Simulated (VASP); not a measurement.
# RbLuS2 (R-3m) in VASP: notebook

The runs below take RbLuS2 through single point, relaxation of cell and atoms, with PBEsol.

All numbers are computed with VASP 6.6.1; they aren't measurements. Logs are shortened: lines on timing, memory, paths and dates and some standing lists are left out, and cuts for length are marked.

## 1. The cell of the first run

The structure is trigonal, space group R-3m (No. 166). Conventional cell: a = 3.935 Å, b = 3.935 Å, c = 22.618 Å, α = 90.00°, β = 90.00°, γ = 120.00°. Within 4.5 Å of Rb (site symmetry -3m) lie 6 S at 3.26 Å and 6 Rb at 3.93 Å and 6 Lu at 4.40 Å. Within 3.5 Å of Lu (site symmetry -3m) lie 6 S at 2.69 Å. Within 3.5 Å of S (site symmetry 3m) lie 3 Lu at 2.69 Å and 3 Rb at 3.26 Å.

## 2. Single point, PBEsol

The input, INCAR:

```
SYSTEM = RbLuS2
PREC = Accurate
ENCUT = 520
EDIFF = 1E-7
ISMEAR = -1
SIGMA = 0.1
LREAL = .False.
LASPH = .True.
NELM = 60
ALGO = Normal
ISIF = 2
LWAVE = .False.
LCHARG = .False.
GGA = PS
NBANDS = 31
```

The input, KPOINTS:

```
Automatic mesh
0
Gamma
  8 8 8
  0 0 0
```

The input, POSCAR:

```
RbLuS2
1.0
    1.9674398821      1.1359019456      7.5391992770
   -1.9674398821      1.1359019456      7.5391992770
    0.0000000000     -2.2718038911      7.5391992770
Rb Lu S
1 1 2
Direct
    0.0000000000      0.0000000000      0.0000000000
    0.5000000000      0.5000000000      0.5000000000
    0.2302345203      0.2302345203      0.2302345203
    0.7697654797      0.7697654797      0.7697654797
```

Potentials or basis: VASP PAW PBE potentials, release 64 (Rb_sv, Lu, S).

On the command line:

```console
$ cat potpaw_PBE.64/Rb_sv/POTCAR potpaw_PBE.64/Lu/POTCAR potpaw_PBE.64/S/POTCAR > POTCAR
$ mpirun -np 1 vasp_std > vasp.out
```

OUTCAR:

```text
SYSTEM = RbLuS2
   PREC = Accurate
   ENCUT = 520
   EDIFF = 1E-7
   ISMEAR = -1
   LREAL = .False.
   LASPH = .True.
   NELM = 60
   ISIF = 2
   GGA = PS

 ion  position               nearest neighbor table
   1  0.000  0.000  0.000-   4 3.26   4 3.26   3 3.26   3 3.26   4 3.26   3 3.26   2 4.40   2 4.40
                             2 4.40   2 4.40   2 4.40   2 4.40
   2  0.500  0.500  0.500-   3 2.69   3 2.69   4 2.69   4 2.69   3 2.69   4 2.69   1 4.40   1 4.40
                             1 4.40   1 4.40   1 4.40   1 4.40
   3  0.230  0.230  0.230-   2 2.69   2 2.69   2 2.69   1 3.26   1 3.26   1 3.26
   4  0.770  0.770  0.770-   2 2.69   2 2.69   2 2.69   1 3.26   1 3.26   1 3.26

  LATTYP: Found a trigonal (rhomboedric) cell.
 ALAT       =     7.8740471587
 COS(alpha) =     0.8751360947

  Lattice vectors:

 A1 = (   1.9674398821,   1.1359019456,   7.5391992770)
 A2 = (  -1.9674398821,   1.1359019456,   7.5391992770)
 A3 = (   0.0000000000,  -2.2718038911,   7.5391992770)

Analysis of symmetry for initial positions (statically):
=====================================================================
 Subroutine PRICEL returns:
 Original cell was already a primitive cell.

 Routine SETGRP: Setting up the symmetry group for a
 trigonal (rhombohedral) supercell.

 Subroutine GETGRP returns: Found 12 space group operations
 (whereof 12 operations were pure point group operations)
 out of a pool of 12 trial point group operations.

The static configuration has the point symmetry D_3d.

Analysis of symmetry for dynamics (positions and initial velocities):
=====================================================================
 Subroutine PRICEL returns:
 Original cell was already a primitive cell.

 Routine SETGRP: Setting up the symmetry group for a
 trigonal (rhombohedral) supercell.

 Subroutine GETGRP returns: Found 12 space group operations
 (whereof 12 operations were pure point group operations)
 out of a pool of 12 trial point group operations.

The dynamic configuration has the point symmetry D_3d.

 Subroutine INISYM returns: Found 12 space group operations
 (whereof 12 operations are pure point group operations),
 and found     1 'primitive' translations

----------------------------------------------------------------------------------------

                                     Primitive cell

  volume of cell :     101.0925

  direct lattice vectors                    reciprocal lattice vectors
     1.967439882  1.135901946  7.539199277     0.254137371  0.146726280  0.044213360
    -1.967439882  1.135901946  7.539199277    -0.254137371  0.146726280  0.044213360
     0.000000000 -2.271803891  7.539199277     0.000000000 -0.293452560  0.044213360

  length of vectors
     7.874047159  7.874047159  7.874047159     0.296764597  0.296764597  0.296764597

  position of ions in fractional coordinates (direct lattice)
     0.000000000  0.000000000  0.000000000
     0.500000000  0.500000000  0.500000000
     0.230234520  0.230234520  0.230234520
     0.769765480  0.769765480  0.769765480

  ion indices of the primitive-cell ions
   primitive index   ion index
                 1           1
                 2           2
                 3           3
                 4           4

----------------------------------------------------------------------------------------

 KPOINTS: Automatic mesh

Automatic generation of k-mesh.
 Grid dimensions read from file:
 generate k-points for:    8    8    8

 Generating k-lattice:

  Cartesian coordinates                     Fractional coordinates (reciprocal lattice)
     0.031767171  0.018340785  0.005526670     0.125000000 -0.000000000  0.000000000
    -0.031767171  0.018340785  0.005526670    -0.000000000  0.125000000  0.000000000
     0.000000000 -0.036681570  0.005526670     0.000000000  0.000000000  0.125000000

  Length of vectors
     0.037095575  0.037095575  0.037095575

  Shift w.r.t. Gamma in fractional coordinates (k-lattice)
     0.000000000  0.000000000  0.000000000

 Subroutine IBZKPT returns following result:
 ===========================================

 Found     65 irreducible k-points:

 Following reciprocal coordinates:
            Coordinates               Weight
  0.000000  0.000000  0.000000      1.000000
  0.125000  0.000000  0.000000      6.000000
  0.250000  0.000000  0.000000      6.000000
  0.375000  0.000000  0.000000      6.000000
  0.500000  0.000000  0.000000      3.000000
  0.125000  0.125000  0.000000      6.000000
[... 16 lines left out ...]
  0.250000  0.125000  0.125000      6.000000
  0.375000  0.125000  0.125000      6.000000
 [... further k-points ...]
   k-points           NKPTS =     65   k-points in BZ     NKDIM =     65   number of bands    NBANDS=     31
   number of dos      NEDOS =    301   number of ions     NIONS =      4
   total plane-waves  NPLWV = 216000
   dimension x,y,z NGX =    60 NGY =   60 NGZ =   60
   dimension x,y,z NGXF=   120 NGYF=  120 NGZF=  120
   ions per type =               1   1   2
   NGX,Y,Z   is equivalent  to a cutoff of  12.67, 12.67, 12.67 a.u.
   NGXF,Y,Z  is equivalent  to a cutoff of  25.34, 25.34, 25.34 a.u.
 SYSTEM =  RbLuS2
   PREC   = accura    normal or accurate (medium, high low for compatibility)
   ISTART =      0    job   : 0-new  1-cont  2-samecut
   ICHARG =      2    charge: 1-file 2-atom 10-const
   ISPIN  =      1    spin polarized calculation?
   LNONCOLLINEAR =      F non collinear calculations
   LSORBIT =      F    spin-orbit coupling
   LASPH  =      T    aspherical Exc in radial PAW
   ENCUT  =  520.0 eV  38.22 Ry    6.18 a.u.  14.64 14.64 14.64*2*pi/ulx,y,z
   NELM   =     60;   NELMIN=  2; NELMDL= -5     # of ELM steps
   EDIFF  = 0.1E-06   stopping-criterion for ELM
   LREAL  =      F    real-space projection
   EDIFFG = 0.1E-05   stopping-criterion for IOM
   NSW    =      0    number of steps for IOM
   IBRION =     -1    ionic relax: 0-MD 1-quasi-New 2-CG
   NFREE  =      0    steps in history (QN), initial steepest desc. (CG)
   ISIF   =      2    stress and relaxation
   ISYM   =      2    0-nonsym 1-usesym 2-fastsym
   POTIM  = 0.5000    time-step for ionic-motion
   TEBEG  =    0.0;   TEEND  =   0.0 temperature during run
   PSTRESS=    0.0 pullay stress
   NELECT =      46.0000    total number of electrons
   NUPDOWN=      -1.0000    fix difference up-down
   EMIN   =  10.00;   EMAX   =-10.00  energy-range for DOS
   EFERMI =   0.00;   METHOD = LEGACY
   ISMEAR =    -1;   SIGMA  =   0.10  broadening in eV -4-tet -1-fermi 0-gaus
   EFERMI_NEDOS =   21; number of points for ismear=-14 and -15
   IALGO  =     38    algorithm
   IMIX   =      4    mixing-type and parameters
     AMIX     =   0.40;   BMIX     =  1.00
     AMIX_MAG =   1.60;   BMIX_MAG =  1.00
  volume/ion in A,a.u.               =      25.27       170.55
  Fermi-wavevector in a.u.,A,eV,Ry     =   1.259180  2.379505 21.572506  1.585534
  Thomas-Fermi vector in A             =   2.392753
   LORBIT       =      0    0 simple, 1 ext, 2 COOP (PROOUT), +10 PAW based schemes
   GGA     = PS    functional components
   LHFCALC =     F    Hartree Fock is set to
   AEXX    =    0.0000 exact exchange contribution
   IVDW    =     0    specifies the selected vdW correction
   LEPSILON=     F    determine dielectric tensor
   LRPA    =     F    only Hartree local field effects (RPA)
 non-spin polarized calculation
  energy-cutoff  :      520.00
  volume of cell :      101.09
 maximum number of plane-waves:      2765
 NGX is ok and might be reduce to    60
   NGX = 29   NGY = 29   NGZ = 29

 number of electron      46.0000000 magnetization

 Free energy of the ion-electron system (eV)
  ---------------------------------------------------
  ext. energy  EPLUGINS =         0.00000000
  ---------------------------------------------------
  free energy    TOTEN  =       -22.12293369 eV

  energy without entropy =      -22.12292965  energy(sigma->0) =      -22.12293167

 E-fermi :   3.0096     XC(G=0):  -9.5878

 val. band max:        1.9490023094   @ k =   0.0000   0.0000   0.0000
 cond. band min:       4.0215481393   @ k =   0.5000   0.5000   0.0000
 fundamental gap:      2.0725458298
 Fermi energy:         3.0095815208

 k-point     1 :       0.0000    0.0000    0.0000
  band No.  band energies     occupation
      1     -52.9750      2.00000
      2     -24.0263      2.00000
      3     -23.7216      2.00000
      4     -23.6043      2.00000
      5     -23.6043      2.00000
      6      -9.9004      2.00000
[... 23 lines left out ...]
     30       7.6239      0.00000
     31       8.3978      0.00000

 k-point     2 :       0.1250    0.0000    0.0000
  band No.  band energies     occupation
      1     -52.9745      2.00000
      2     -24.0160      2.00000
      3     -23.7172      2.00000
      4     -23.6253      2.00000
      5     -23.6088      2.00000
      6      -9.8063      2.00000
[... 23 lines left out ...]
     30       8.1912      0.00000
     31       8.7786      0.00000

 k-point     3 :       0.2500    0.0000    0.0000
  band No.  band energies     occupation
      1     -52.9733      2.00000
      2     -23.9908      2.00000
      3     -23.7069      2.00000
      4     -23.6750      2.00000
      5     -23.6198      2.00000
      6      -9.5728      2.00000
[... 23 lines left out ...]
     30       8.1211      0.00000
     31       8.9764      0.00000

 k-point     4 :       0.3750    0.0000    0.0000
  band No.  band energies     occupation
      1     -52.9721      2.00000
      2     -23.9654      2.00000
      3     -23.7256      2.00000
      4     -23.6949      2.00000
      5     -23.6306      2.00000
      6      -9.4658      2.00000
[... 23 lines left out ...]
     30       8.7320      0.00000
     31       9.2581      0.00000

 k-point     5 :       0.5000    0.0000    0.0000
  band No.  band energies     occupation
      1     -52.9716      2.00000
      2     -23.9549      2.00000
      3     -23.7455      2.00000
      4     -23.6908      2.00000
      5     -23.6351      2.00000
      6      -9.4860      2.00000
[... 23 lines left out ...]
     30       9.0933      0.00000
     31       9.3403      0.00000
[... 542 lines left out ...]
     30       8.5552      0.00000
     31       9.1590      0.00000

 k-point    22 :       0.1250    0.1250    0.1250
  band No.  band energies     occupation
      1     -52.9750      2.00000
      2     -24.0266      2.00000
      3     -23.7213      2.00000
      4     -23.6043      2.00000
      5     -23.6043      2.00000
      6      -9.9635      2.00000
[... 23 lines left out ...]
     30       7.7031      0.00000
     31       8.4740      0.00000

 k-point    23 :       0.2500    0.1250    0.1250
  band No.  band energies     occupation
      1     -52.9745      2.00000
      2     -24.0163      2.00000
      3     -23.7168      2.00000
      4     -23.6253      2.00000
      5     -23.6088      2.00000
      6      -9.8834      2.00000
[... 23 lines left out ...]
     30       8.3849      0.00000
     31       8.8707      0.00000

 k-point    24 :       0.3750    0.1250    0.1250
  band No.  band energies     occupation
      1     -52.9733      2.00000
      2     -23.9911      2.00000
      3     -23.7066      2.00000
      4     -23.6750      2.00000
      5     -23.6198      2.00000
      6      -9.5999      2.00000
[... 23 lines left out ...]
     30       7.9678      0.00000
     31       8.6123      0.00000

 [... further k-points ...]
[... 5 lines left out ...]
  --------------------------------------------------------------------------------------
  -------------------------------------------------------------------------------------
  Total        0.0697321      0.0697321      0.1186939      0.0000000      0.0000000     -0.0000000
  in kB        1.1051581      1.1051581      1.8811366      0.0000000      0.0000000     -0.0000000
  external PRESSURE =       1.3638176 kB  Pullay stress =       0.0000000 kB

 VOLUME and BASIS-vectors are now :
 -----------------------------------------------------------------------------
  energy-cutoff  :      520.00
  volume of cell :      101.09
      direct lattice vectors                 reciprocal lattice vectors
     1.967439882  1.135901946  7.539199277     0.254137371  0.146726280  0.044213360
    -1.967439882  1.135901946  7.539199277    -0.254137371  0.146726280  0.044213360
     0.000000000 -2.271803891  7.539199277     0.000000000 -0.293452560  0.044213360

 POSITION                                       TOTAL-FORCE (eV/Angst)
 -----------------------------------------------------------------------------------
      0.00000      0.00000      0.00000        -0.000000      0.000000     -0.000000
      0.00000      0.00000     11.30880         0.000000      0.000000     -0.000000
      0.00000      0.00000      5.20735         0.000000      0.000000      0.023536
      0.00000      0.00000     17.41025         0.000000     -0.000000     -0.023536
 -----------------------------------------------------------------------------------
    total drift:                               -0.000000      0.000000     -0.000000

  FREE ENERGIE OF THE ION-ELECTRON SYSTEM (eV)
  ---------------------------------------------------
  free  energy   TOTEN  =       -22.1229336900 eV

  energy  without entropy=      -22.1229296503  energy(sigma->0) =      -22.12293167
```

It took 7.2 min on 1 thread of Intel Xeon 6975P-C (Granite Rapids), shared host; peak memory 0.63 GiB.

What came out:

```yaml
Free_energy: -22.1229 eV
Pressure: 0.1 GPa
Largest_force: 0.024 eV/Å
Band_gap_on_the_k_mesh: 2.07 eV (least direct gap 2.92 eV)
```

Forces in eV/Å, atoms in the order of the input:
```
Rb   0.000  0.000  0.000
Lu   0.000  0.000  0.000
S    0.000  0.000  0.024
S    0.000  0.000 -0.024
```

Caveat: the PAW data sets were made with another functional, which shifts forces and pressure a little; spin-orbit coupling is left out, which moves the levels of the heavy elements.

(Part 1 of 2 ends here.)
